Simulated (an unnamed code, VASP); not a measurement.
# H3SO4F (Pnma) in two plane-wave programs, part 2 of 2

One calculation is typed for both programs; each brings its own data sets. How far apart do they land? Of the first pair: The structure shown is the start of the unnamed-code relaxation below; VASP solves that cell, so the two are compared at the walk's first step.

VASP 6.6.1 and the unnamed code.

So far. Step 3 (VASP: single point, PBEsol, start cell, pair 1): The run ends at a pressure of -1.41 GPa, with forces up to 0.36 eV/Å.

## Step 4: Differences

Known differences besides the potentials themselves: the cutoff is 420 eV in the unnamed code and 520 eV in VASP (PREC = Accurate, projectors in real space); the unnamed code makes its cores anew for this functional, VASP keeps those of its PBE data sets. Total energies have different zeros and are not compared.

Forces on 7 of the 36 atoms, those with the largest forces and the largest differences (eV/Å; atoms numbered as in POSCAR):

```csv
atom,"unnamed code x, y, z","VASP x, y, z"
S13,"0.383, 0.000, -0.182","0.126, 0.000, -0.054"
S14,"-0.383, 0.000, 0.182","-0.126, 0.000, 0.054"
S15,"-0.383, 0.000, -0.182","-0.126, 0.000, -0.054"
F33,"-0.435, 0.000, 0.270","-0.306, 0.000, 0.194"
F34,"0.435, 0.000, -0.270","0.306, 0.000, -0.194"
F35,"0.435, 0.000, 0.270","0.306, 0.000, 0.194"
F36,"-0.435, 0.000, -0.270","-0.306, 0.000, -0.194"
```

The forces differ by 86 meV/Å r.m.s., which is 77.2 % of the r.m.s. force of 0.112 eV/Å (both taken over all components).

## Step 5: unnamed code: relaxation, PBEsol

This run makes the geometry at which the two programs are then compared. The cell compared in this pair holds 488.48 Å³, against 412.96 Å³ for the pair before.

The structure compared here is the end of the unnamed-code relaxation.

This is the run of step 2 again, met here at its other cell.

## Step 6: VASP: single point, PBEsol, relaxed cell, pair 2

The same cell, functional, mesh and smearing now go to VASP, with its own data sets.

Contents of INCAR:

```
SYSTEM = H3SO4F
PREC = Accurate
ENCUT = 600
EDIFF = 1E-06
NELM = 120
ISMEAR = -1
SIGMA = 0.01
LREAL = Auto
ALGO = Normal
GGA = PS
NBANDS = 108
LORBIT = 11
LWAVE = .FALSE.
LCHARG = .FALSE.
ISIF = 2
LASPH = .TRUE.
GGA_COMPAT = .FALSE.
EFERMI = MIDGAP
KPAR = 4
```

Contents of POSCAR:

```
H3SO4F
1.0
    9.5491747692      0.0000000000      0.0000000000
    0.0000000000      6.5833963578      0.0000000000
    0.0000000000      0.0000000000      7.7701778218
H S O F
12 4 16 4
Direct
    0.7212626656      0.2500000000      0.9679410078
    0.2787373344      0.7500000000      0.0320589922
    0.7787373344      0.7500000000      0.4679410078
    0.2212626656      0.2500000000      0.5320589922
    0.3829722180      0.6211723991      0.1688221652
    0.6170277820      0.1211723991      0.8311778348
    0.1170277820      0.3788276009      0.6688221652
    0.8829722180      0.8788276009      0.3311778348
    0.8829722180      0.6211723991      0.3311778348
    0.1170277820      0.1211723991      0.6688221652
    0.6170277820      0.3788276009      0.8311778348
    0.3829722180      0.8788276009      0.1688221652
    0.9311971756      0.2500000000      0.2158260203
    0.0688028244      0.7500000000      0.7841739797
    0.5688028244      0.7500000000      0.7158260203
    0.4311971756      0.2500000000      0.2841739797
    0.9720194942      0.4344273078      0.3059526322
    0.5279805058      0.9344273078      0.8059526322
    0.9720194942      0.0655726922      0.3059526322
    0.0279805058      0.5655726922      0.6940473678
    0.2895936252      0.2500000000      0.3525104611
    0.7104063748      0.7500000000      0.6474895389
    0.2104063748      0.7500000000      0.8525104611
    0.7895936252      0.2500000000      0.1474895389
    0.1768866062      0.2500000000      0.6516156051
    0.8231133938      0.7500000000      0.3483843949
    0.3231133938      0.7500000000      0.1516156051
    0.6768866062      0.2500000000      0.8483843949
    0.5279805058      0.5655726922      0.8059526322
    0.4720194942      0.0655726922      0.1940473678
    0.4720194942      0.4344273078      0.1940473678
    0.0279805058      0.9344273078      0.6940473678
    0.0283540115      0.2500000000      0.0501952931
    0.9716459885      0.7500000000      0.9498047069
    0.4716459885      0.7500000000      0.5501952931
    0.5283540115      0.2500000000      0.4498047069
```

Contents of KPOINTS:

```
Automatic mesh
0
Gamma
4 4 4
0 0 0
```

Potentials, in the order of the species: H, S, O and F (PBE family, release 64).

The run is started by

```console
$ mpirun -np 4 vasp_std
```

Numbers of over 12 decimals in the logs are rounded to 6 here.

The log of the run:

```text
[banner, memory and clock lines left out]
running    4 mpi-ranks, on    1 nodes
[...]
[... a notice as in an earlier step ...]

 LDA part: xc-table for (Slater+PW92), standard interpolation
 POSCAR, INCAR and KPOINTS ok, starting setup
[...]
entering main loop
       N       E                     dE             d eps       ncg     rms          rms(c)
DAV:   1     0.129225379308E+04    0.12923E+04   -0.87567E+04  5904   0.149E+03
DAV:   2    -0.100644347893E+03   -0.13929E+04   -0.13509E+04  7292   0.344E+02
DAV:   3    -0.215098481383E+03   -0.11445E+03   -0.11373E+03  7136   0.104E+02
DAV:   4    -0.216931817825E+03   -0.18333E+01   -0.18230E+01  7264   0.142E+01
[...]
DAV:  14    -0.196396684278E+03    0.80154E-05   -0.47940E-05  7400   0.316E-02    0.156E-02
DAV:  15    -0.196396687203E+03   -0.29251E-05   -0.24646E-05  6288   0.166E-02    0.638E-03
DAV:  16    -0.196396688138E+03   -0.93519E-06   -0.12288E-06  4080   0.601E-03
   1 F= -.19639669E+03 E0= -.19639669E+03  d E =0.000000E+00
```

OUTCAR, selected parts (step 6):

```text
  Total       -1.6385533     -2.2033462     -1.1180713      0.0000000      0.0000000      0.0000000
  in kB       -5.3743304     -7.2268081     -3.6671890      0.0000000      0.0000000      0.0000000
  external PRESSURE =      -5.4227758 kB  Pullay stress =       0.0000000 kB

 POSITION                                       TOTAL-FORCE (eV/Angst)
 -----------------------------------------------------------------------------------
      6.88746      1.64585      7.52107         0.054108     -0.000000      0.053100
      2.66171      4.93755      0.24910        -0.054108     -0.000000     -0.053100
      7.43630      4.93755      3.63598        -0.054108     -0.000000      0.053100
      2.11288      1.64585      4.13419         0.054108     -0.000000     -0.053100
      3.65707      4.08942      1.31178         0.019551     -0.051644      0.031167
      5.89211      0.79773      6.45840        -0.019551     -0.051644     -0.031167
      1.11752      2.49397      5.19687        -0.019551      0.051644      0.031167
      8.43166      5.78567      2.57331         0.019551      0.051644     -0.031167
      8.43166      4.08942      2.57331         0.019551     -0.051644     -0.031167
      1.11752      0.79773      5.19687        -0.019551     -0.051644      0.031167
      5.89211      2.49397      6.45840        -0.019551      0.051644     -0.031167
      3.65707      5.78567      1.31178         0.019551      0.051644      0.031167
      8.89216      1.64585      1.67701        -0.161499     -0.000000      0.250057
      0.65701      4.93755      6.09317         0.161499     -0.000000     -0.250057
[...]
-----------------------------------------------------------------------------------
    total drift:                                0.000000     -0.000000      0.000000

  FREE ENERGIE OF THE ION-ELECTRON SYSTEM (eV)
  ---------------------------------------------------
  free  energy   TOTEN  =      -196.3966881384 eV

  energy  without entropy=     -196.3966881384  energy(sigma->0) =     -196.39668814

[... 1 part as in an earlier step ...]

[... 2 further parts left out ...]
[key lines of the parts left out:]
E-fermi :   0.0668
```

The run ends at a pressure of -0.54 GPa, with forces up to 0.30 eV/Å.

## Step 7: Side by side

What differs besides the data sets and the points named for the pairs above, as far as they apply: the cutoff is 420 eV in the unnamed code and 600 eV in VASP (PREC = Accurate, projectors in real space); the unnamed code's pressure holds a Pulay correction, VASP's none. Total energies have different zeros and are not compared.

The two programs side by side:

```csv
quantity,unnamed code,VASP,difference
pressure (GPa),0.00,-0.54,+0.54
gap on the k mesh (eV),5.713,5.683,+0.030
```

Forces on 7 of the 36 atoms, those with the largest forces and the largest differences (eV/Å; atoms numbered as in POSCAR):

```
atom        unnamed x, y, z           VASP x, y, z
 S13  -0.002, 0.000, -0.001   -0.161, 0.000, 0.250
 S14    0.002, 0.000, 0.001   0.161, 0.000, -0.250
 S15   0.002, 0.000, -0.001    0.161, 0.000, 0.250
 S16   -0.002, 0.000, 0.001  -0.161, 0.000, -0.250
 O18  0.002, -0.002, -0.001  0.058, -0.133, -0.092
 O19  -0.002, 0.002, -0.001  -0.058, 0.133, -0.092
 O20    0.002, 0.002, 0.001    0.058, 0.133, 0.092
```

The forces differ by 88 meV/Å r.m.s., where the r.m.s. force is 0.002 eV/Å in the unnamed code and 0.089 eV/Å in VASP: the atoms lie near their places of rest in the unnamed code, so a percentage would say little (all taken over all components). A gap on the mesh is an upper bound, since the band edges may lie between its points.

## Step 8: What came out

```json
{
  "r.m.s. force difference (single point, PBEsol, start cell, pair 1)": "86 meV/Å",
  "r.m.s. force difference (single point, PBEsol, relaxed cell, pair 2)": "88 meV/Å",
  "difference in pressure (single point, PBEsol, relaxed cell, pair 2)": "0.54 GPa"
}
```

In words: The r.m.s. force difference is 88 meV/Å (single point, PBEsol, relaxed cell, pair 2), beyond the 12 meV/Å picked in this series as the mark of a large difference. What causes the difference of the single point, PBEsol, start cell, pair 1 pair stays open here. What causes the difference of the single point, PBEsol, relaxed cell, pair 2 pair stays open here. Such differences can come from data sets, numerical settings and the points named under the comparisons, not from the functional's error against experiment.

[Lines on the potential files, build, host, timing and source positions are cut from VASP's logs without a mark.]

[Logs are printed without paths, hosts, clocks, repeated set-up lines and the standing remarks that a program may print on its own settings, such as how far it seeks lower states.]

[Hosts, paths, dates, database ids (printed as entryN), source tags and the programs' standing remarks are cut or masked in the printed files.]

[VASP runs that did not converge can be left out without a line of their own.]
